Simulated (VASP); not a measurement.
# MgTe: single point with PBE+D3(BJ)

Crystal: MgTe.

```
CELL_PARAMETERS angstrom
4.56251 0.00000 0.00000
-2.28125 3.93159 0.00000
0.00000 0.00000 7.38803
ATOMIC_POSITIONS crystal
Mg 0.33355 0.66710 0.00404
Mg 0.66645 0.33290 0.50404
Te 0.33240 0.66481 0.38096
Te 0.66760 0.33519 0.88096
```

This cell differs from its parent crystal: strain xx of +0.005, then relaxed in part.

```json
{"Program": "VASP 6.6.1", "Task": "single point", "Functional": "PBE", "Dispersion": "D3(BJ)", "Potentials or basis": "VASP PAW PBE potentials, release 64 (Mg, Te)", "Cutoff": "600 eV", "k mesh": "6 × 6 × 4", "Occupations": "gaussian, width 0.01 eV", "Spin": "no spin polarisation", "Dipole correction": "no", "Further INCAR settings": "ALGO = Normal; EDIFF = 1e-06; NBANDS = 16"}
```

```json
{
  "Pressure": "-0.2 GPa",
  "Band gap on the k mesh": "2.53 eV",
  "Dispersion energy per atom": "-0.297 eV"
}
```

Stress tensor (GPa, compression positive):
```
-0.27  0.00  0.00
 0.00 -0.17  0.00
 0.00  0.00 -0.14
```

Levels at points of the mesh, in eV from the valence-band top:
| k point | band 6 | band 7 | band 8 | band 9 | band 10 | band 11 |
| --- | --- | --- | --- | --- | --- | --- |
| (0.00, 0.00, 0.00) | -0.03 | -0.01 | 0.00 | 2.53 | 2.99 | 5.25 |
| (0.50, 0.00, 0.00) | -1.26 | -1.04 | -0.46 | 3.15 | 3.91 | 4.29 |
| (0.00, 0.50, 0.00) | -1.29 | -1.02 | -0.49 | 3.12 | 3.87 | 4.26 |
| (0.00, 0.00, 0.50) | -0.30 | -0.27 | -0.27 | 3.49 | 3.49 | 5.51 |
| (0.50, 0.00, 0.50) | -0.91 | -0.90 | -0.90 | 3.23 | 3.23 | 4.26 |
| (0.00, 0.50, 0.50) | -0.94 | -0.92 | -0.92 | 3.22 | 3.22 | 4.25 |

Run time: 72 s on 1 thread of Intel(R) Xeon(R) 6975P-C (Granite Rapids) (shared host), peak memory 0.32 GiB.

Caveat: the cell differs from its parent crystal (strain xx of +0.005, then relaxed in part); spin-orbit coupling is left out, which moves the levels of the heavy elements.
